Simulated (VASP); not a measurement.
# Nb2Pd (Fmmm) in VASP: notebook

The runs below take Nb2Pd through single point, with PBEsol.

Everything below comes from runs of VASP 6.6.1. Logs are shortened: lines on timing, memory, paths and dates and some standing lists are left out, and cuts for length are marked.

### 1 The cell of the first run

It takes space group Fmmm (No. 69, orthorhombic). The conventional cell has a = 3.660 Å, b = 4.319 Å, c = 13.162 Å, α = 90.00°, β = 90.00°, γ = 90.00°. Pd (site symmetry mmm) has 8 Nb at 2.81 to 3.04 Å and 6 Pd at 2.83 to 3.66 Å within 3.7 Å. Nb (site symmetry mm2) has 4 Pd at 2.81 to 3.04 Å and 10 Nb at 2.83 to 3.66 Å within 3.7 Å.

### 2 Single point, PBEsol (17.34 Å³/atom)

INCAR

```
SYSTEM = Nb2Pd
PREC     = Accurate       ! precision mode
ENCUT    = 520            ! plane-wave cutoff, eV
EDIFF    = 1E-7           ! SCF threshold, eV
ISMEAR   = -1             ! smearing method
SIGMA    = 0.05           ! smearing width, eV
LREAL    = .False.        ! projectors in reciprocal space
LASPH    = .True.         ! aspherical terms in the spheres
NELM     = 100            ! most SCF steps
ALGO     = Fast           ! electronic algorithm
ISIF     = 2              ! what is computed and relaxed
LWAVE    = .False.        ! write WAVECAR
LCHARG   = .True.         ! write CHGCAR
GGA      = PS             ! functional
LELF     = .True.         ! ELF
LVHAR    = .True.       
NBANDS   = 25             ! bands
```

KPOINTS

```
regular mesh
0
Gamma
  10 10 10
  0 0 0
```

POSCAR

```
Nb2Pd
1.0
    0.0000000000      2.1595947967      6.5812221521
    1.8301816171      0.0000000000      6.5812221521
    1.8301816171      2.1595947967      0.0000000000
Pd Nb
1 2
Direct
    0.0000000000      0.0000000000      0.0000000000
    0.6623265800      0.6623265800      0.3376734200
    0.3376734200      0.3376734200      0.6623265800
```

Potentials or basis: VASP PAW PBE potentials, release 64 (Pd, Nb_sv).

Run with:

```console
$ cat potpaw_PBE.64/Pd/POTCAR potpaw_PBE.64/Nb_sv/POTCAR > POTCAR
$ mpirun -np 1 vasp_std > vasp.out
```

OUTCAR:

```text
SYSTEM = Nb2Pd
   PREC = Accurate
   ENCUT = 520
   EDIFF = 1E-7
   ISMEAR = -1
   LREAL = .False.
   LASPH = .True.
   NELM = 100
   ISIF = 2
   GGA = PS

 ion  position               nearest neighbor table
   1  0.000  0.000  0.000-   2 2.81   2 2.81   3 2.81   3 2.81   3 3.04   2 3.04   2 3.04   3 3.04

   2  0.662  0.662  0.338-   1 2.81   1 2.81   3 2.95   3 2.95   1 3.04   1 3.04
   3  0.338  0.338  0.662-   1 2.81   1 2.81   2 2.95   2 2.95   1 3.04   1 3.04

  LATTYP: Found a face centered orthorhombic cell.
 ALAT       =     3.6603632342
 B/A-ratio  =     1.1799893390
 C/A-ratio  =     3.5959393814

  Lattice vectors:

 A1 = (   0.0000000000,   2.1595947967,   6.5812221521)
 A2 = (   1.8301816171,   0.0000000000,   6.5812221521)
 A3 = (   1.8301816171,   2.1595947967,   0.0000000000)

Analysis of symmetry for initial positions (statically):
=====================================================================
 Subroutine PRICEL returns:
 Original cell was already a primitive cell.

 Routine SETGRP: Setting up the symmetry group for a
 face centered orthorhombic supercell.

 Subroutine GETGRP returns: Found  8 space group operations
 (whereof  8 operations were pure point group operations)
 out of a pool of  8 trial point group operations.

The static configuration has the point symmetry D_2h.

Analysis of symmetry for dynamics (positions and initial velocities):
=====================================================================
 Subroutine PRICEL returns:
 Original cell was already a primitive cell.

 Routine SETGRP: Setting up the symmetry group for a
 face centered orthorhombic supercell.

 Subroutine GETGRP returns: Found  8 space group operations
 (whereof  8 operations were pure point group operations)
 out of a pool of  8 trial point group operations.

The dynamic configuration has the point symmetry D_2h.

 Subroutine INISYM returns: Found  8 space group operations
 (whereof  8 operations are pure point group operations),
 and found     1 'primitive' translations

----------------------------------------------------------------------------------------

                                     Primitive cell

  volume of cell :      52.0239

  direct lattice vectors                    reciprocal lattice vectors
     0.000000000  2.159594797  6.581222152    -0.273196930  0.231524914  0.075973731
     1.830181617  0.000000000  6.581222152     0.273196930 -0.231524914  0.075973731
     1.830181617  2.159594797  0.000000000     0.273196930  0.231524914 -0.075973731

  length of vectors
     6.926495124  6.830962580  2.830797491     0.366076982  0.366076982  0.366076982

  position of ions in fractional coordinates (direct lattice)
     0.000000000  0.000000000  0.000000000
     0.662326580  0.662326580  0.337673420
     0.337673420  0.337673420  0.662326580

  ion indices of the primitive-cell ions
   primitive index   ion index
                 1           1
                 2           2
                 3           3

----------------------------------------------------------------------------------------

 KPOINTS: regular mesh

Automatic generation of k-mesh.
 Grid dimensions read from file:
 generate k-points for:   10   10   10

 Generating k-lattice:

  Cartesian coordinates                     Fractional coordinates (reciprocal lattice)
    -0.027319693  0.023152491  0.007597373     0.100000000 -0.000000000  0.000000000
     0.027319693 -0.023152491  0.007597373    -0.000000000  0.100000000  0.000000000
     0.027319693  0.023152491 -0.007597373     0.000000000  0.000000000  0.100000000

  Length of vectors
     0.036607698  0.036607698  0.036607698

  Shift w.r.t. Gamma in fractional coordinates (k-lattice)
     0.000000000  0.000000000  0.000000000

 Subroutine IBZKPT returns following result:
 ===========================================

 Found    171 irreducible k-points:

 Following reciprocal coordinates:
            Coordinates               Weight
  0.000000  0.000000  0.000000      1.000000
  0.100000 -0.000000 -0.000000      8.000000
  0.200000 -0.000000 -0.000000      8.000000
  0.300000 -0.000000 -0.000000      8.000000
  0.400000 -0.000000 -0.000000      8.000000
  0.500000 -0.000000 -0.000000      4.000000
[... 16 lines left out ...]
  0.300000  0.300000  0.000000      2.000000
  0.400000  0.300000  0.000000      8.000000
 [... further k-points ...]
   k-points           NKPTS =    171   k-points in BZ     NKDIM =    171   number of bands    NBANDS=     25
   number of dos      NEDOS =    301   number of ions     NIONS =      3
   total plane-waves  NPLWV =  69984
   dimension x,y,z NGX =    54 NGY =   54 NGZ =   24
   dimension x,y,z NGXF=   108 NGYF=  108 NGZF=   48
   ions per type =               1   2
   NGX,Y,Z   is equivalent  to a cutoff of  12.96, 13.14, 14.09 a.u.
   NGXF,Y,Z  is equivalent  to a cutoff of  25.92, 26.28, 28.19 a.u.
 SYSTEM =  Nb2Pd
   PREC   = accura    normal or accurate (medium, high low for compatibility)
   ISTART =      0    job   : 0-new  1-cont  2-samecut
   ICHARG =      2    charge: 1-file 2-atom 10-const
   ISPIN  =      1    spin polarized calculation?
   LNONCOLLINEAR =      F non collinear calculations
   LSORBIT =      F    spin-orbit coupling
   LASPH  =      T    aspherical Exc in radial PAW
   ENCUT  =  520.0 eV  38.22 Ry    6.18 a.u.  12.88 12.70  5.26*2*pi/ulx,y,z
   NELM   =    100;   NELMIN=  2; NELMDL= -5     # of ELM steps
   EDIFF  = 0.1E-06   stopping-criterion for ELM
   LREAL  =      F    real-space projection
   EDIFFG = 0.1E-05   stopping-criterion for IOM
   NSW    =      0    number of steps for IOM
   IBRION =     -1    ionic relax: 0-MD 1-quasi-New 2-CG
   NFREE  =      0    steps in history (QN), initial steepest desc. (CG)
   ISIF   =      2    stress and relaxation
   ISYM   =      2    0-nonsym 1-usesym 2-fastsym
   POTIM  = 0.5000    time-step for ionic-motion
   TEBEG  =    0.0;   TEEND  =   0.0 temperature during run
   PSTRESS=    0.0 pullay stress
   NELECT =      36.0000    total number of electrons
   NUPDOWN=      -1.0000    fix difference up-down
   EMIN   =  10.00;   EMAX   =-10.00  energy-range for DOS
   EFERMI =   0.00;   METHOD = LEGACY
   ISMEAR =    -1;   SIGMA  =   0.05  broadening in eV -4-tet -1-fermi 0-gaus
   EFERMI_NEDOS =   21; number of points for ismear=-14 and -15
   IALGO  =     68    algorithm
   IMIX   =      4    mixing-type and parameters
     AMIX     =   0.40;   BMIX     =  1.00
     AMIX_MAG =   1.60;   BMIX_MAG =  1.00
  volume/ion in A,a.u.               =      17.34       117.02
  Fermi-wavevector in a.u.,A,eV,Ry     =   1.448020  2.736362 28.528191  2.096763
  Thomas-Fermi vector in A             =   2.565909
   LORBIT       =      0    0 simple, 1 ext, 2 COOP (PROOUT), +10 PAW based schemes
   GGA     = PS    functional components
   LHFCALC =     F    Hartree Fock is set to
   AEXX    =    0.0000 exact exchange contribution
   IVDW    =     0    specifies the selected vdW correction
   LEPSILON=     F    determine dielectric tensor
   LRPA    =     F    only Hartree local field effects (RPA)
 non-spin polarized calculation
 RMM-DIIS sequential band-by-band and
  energy-cutoff  :      520.00
  volume of cell :       52.02
 maximum number of plane-waves:      1415
 NGX is ok and might be reduce to    54
   NGX = 25   NGY = 25   NGZ = 11

 number of electron      36.0000000 magnetization

 Free energy of the ion-electron system (eV)
  ---------------------------------------------------
  ext. energy  EPLUGINS =         0.00000000
  ---------------------------------------------------
  free energy    TOTEN  =       -28.52880204 eV

  energy without entropy =      -28.51226867  energy(sigma->0) =      -28.52053536

 E-fermi :  10.6020     XC(G=0): -12.7167

 val. band max:       10.6017389677   @ k =   0.2000  -0.0000   0.1000
 cond. band min:      10.6037641248   @ k =  -0.1000   0.1000   0.2000
 fundamental gap:      0.0020251571
 Fermi energy:        10.6019506605

 k-point     1 :       0.0000    0.0000    0.0000
  band No.  band energies     occupation
      1     -44.0448      2.00000
      2     -43.9382      2.00000
      3     -20.4047      2.00000
      4     -19.8193      2.00000
      5     -19.6769      2.00000
      6     -19.4882      2.00000
[... 17 lines left out ...]
     24      14.2650      0.00000
     25      14.4648      0.00000

 k-point     2 :       0.1000   -0.0000   -0.0000
  band No.  band energies     occupation
      1     -44.0308      2.00000
      2     -43.9294      2.00000
      3     -20.3835      2.00000
      4     -19.8563      2.00000
      5     -19.6961      2.00000
      6     -19.5587      2.00000
[... 17 lines left out ...]
     24      14.5952      0.00000
     25      14.6407      0.00000

 k-point     3 :       0.2000   -0.0000   -0.0000
  band No.  band energies     occupation
      1     -43.9933      2.00000
      2     -43.9068      2.00000
      3     -20.3347      2.00000
      4     -20.0256      2.00000
      5     -19.7989      2.00000
      6     -19.7504      2.00000
[... 17 lines left out ...]
     24      14.3363      0.00000
     25      15.1169      0.00000

 k-point     4 :       0.3000   -0.0000   -0.0000
  band No.  band energies     occupation
      1     -43.9441      2.00000
      2     -43.8811      2.00000
      3     -20.3445      2.00000
      4     -20.2970      2.00000
      5     -20.0156      2.00000
      6     -19.7981      2.00000
[... 17 lines left out ...]
     24      14.4437      0.00000
     25      14.6826      0.00000
[... 477 lines left out ...]
 k-point    22 :      -0.2000    0.2000    0.0000
  band No.  band energies     occupation
      1     -43.8987      2.00000
      2     -43.8654      2.00000
      3     -20.5174      2.00000
      4     -20.5076      2.00000
      5     -20.0077      2.00000
      6     -19.8531      2.00000
[... 17 lines left out ...]
     24      14.5152      0.00000
     25      16.0912      0.00000

 k-point    23 :       0.3000    0.3000    0.0000
  band No.  band energies     occupation
      1     -44.0442      2.00000
      2     -43.9388      2.00000
      3     -20.3950      2.00000
      4     -19.8301      2.00000
      5     -19.6757      2.00000
      6     -19.4894      2.00000
[... 17 lines left out ...]
     24      14.4403      0.00000
     25      14.9502      0.00000

 k-point    24 :       0.4000    0.3000    0.0000
  band No.  band energies     occupation
      1     -44.0302      2.00000
      2     -43.9299      2.00000
      3     -20.3734      2.00000
      4     -19.8673      2.00000
      5     -19.6960      2.00000
      6     -19.5588      2.00000
[... 17 lines left out ...]
     24      14.5482      0.00000
     25      14.7566      0.00000

 [... further k-points ...]

------------------------ aborting loop because EDIFF is reached ----------------------------------------

  FORCE on cell =-STRESS in cart. coord.  units (eV):
  Direction    XX          YY          ZZ          XY          YZ          ZX
  --------------------------------------------------------------------------------------
  -------------------------------------------------------------------------------------
  Total       -3.3230169     -3.3899663     -3.3365819     -0.0000000      0.0000000      0.0000000
  in kB     -102.3387532   -104.4005906   -102.7565145     -0.0000000      0.0000000      0.0000000
  external PRESSURE =    -103.1652861 kB  Pullay stress =       0.0000000 kB

 VOLUME and BASIS-vectors are now :
 -----------------------------------------------------------------------------
  energy-cutoff  :      520.00
  volume of cell :       52.02
      direct lattice vectors                 reciprocal lattice vectors
     0.000000000  2.159594797  6.581222152    -0.273196930  0.231524914  0.075973731
     1.830181617  0.000000000  6.581222152     0.273196930 -0.231524914  0.075973731
     1.830181617  2.159594797  0.000000000     0.273196930  0.231524914 -0.075973731

 POSITION                                       TOTAL-FORCE (eV/Angst)
 -----------------------------------------------------------------------------------
      0.00000      0.00000      0.00000         0.000000      0.000000      0.000000
      1.83018      2.15959      8.71784         0.000000      0.000000     -0.003472
      1.83018      2.15959      4.44461         0.000000      0.000000      0.003472
 -----------------------------------------------------------------------------------
    total drift:                               -0.000000     -0.000000      0.000000

  FREE ENERGIE OF THE ION-ELECTRON SYSTEM (eV)
  ---------------------------------------------------
  free  energy   TOTEN  =       -28.5288020411 eV

  energy  without entropy=      -28.5122686704  energy(sigma->0) =      -28.52053536
```

Run time: 34 min. Hardware: 1 thread of Intel Xeon Platinum 8488C (Sapphire Rapids), shared host; peak memory 0.41 GiB.

Results:

| Item | Value |
| --- | --- |
| Free energy | -28.5288 eV |
| Pressure | -10.3 GPa |
| Largest force | 0.003 eV/Å |
| Band gap on the k mesh | zero (bands 18 and 19 overlap by 1.75 eV) |

Forces on the atoms (eV/Å):
```
Pd   0.000  0.000  0.000
Nb   0.000  0.000 -0.003
Nb   0.000  0.000  0.003
```

Levels at points of the mesh, in eV from the Fermi level:
```tsv
k point	band 16	band 17	band 18	band 19	band 20	band 21
(0.00, 0.00, 0.00)	-1.58	-1.17	-1.06	0.48	0.87	1.99
(0.50, 0.00, 0.00)	-1.37	-0.78	-0.70	1.29	1.36	2.00
(0.50, 0.50, 0.00)	-1.77	-1.35	-1.21	0.37	1.21	2.29
(0.50, 0.00, 0.50)	-0.52	-0.22	0.92	2.52	2.55	2.79
(0.00, 0.50, 0.50)	-1.03	-0.69	-0.52	2.39	3.23	3.50
```

Caveat: the cell stands under tension; the PAW data sets were made with another functional, which shifts forces and pressure a little.

(Continued in part 2 of 2.)
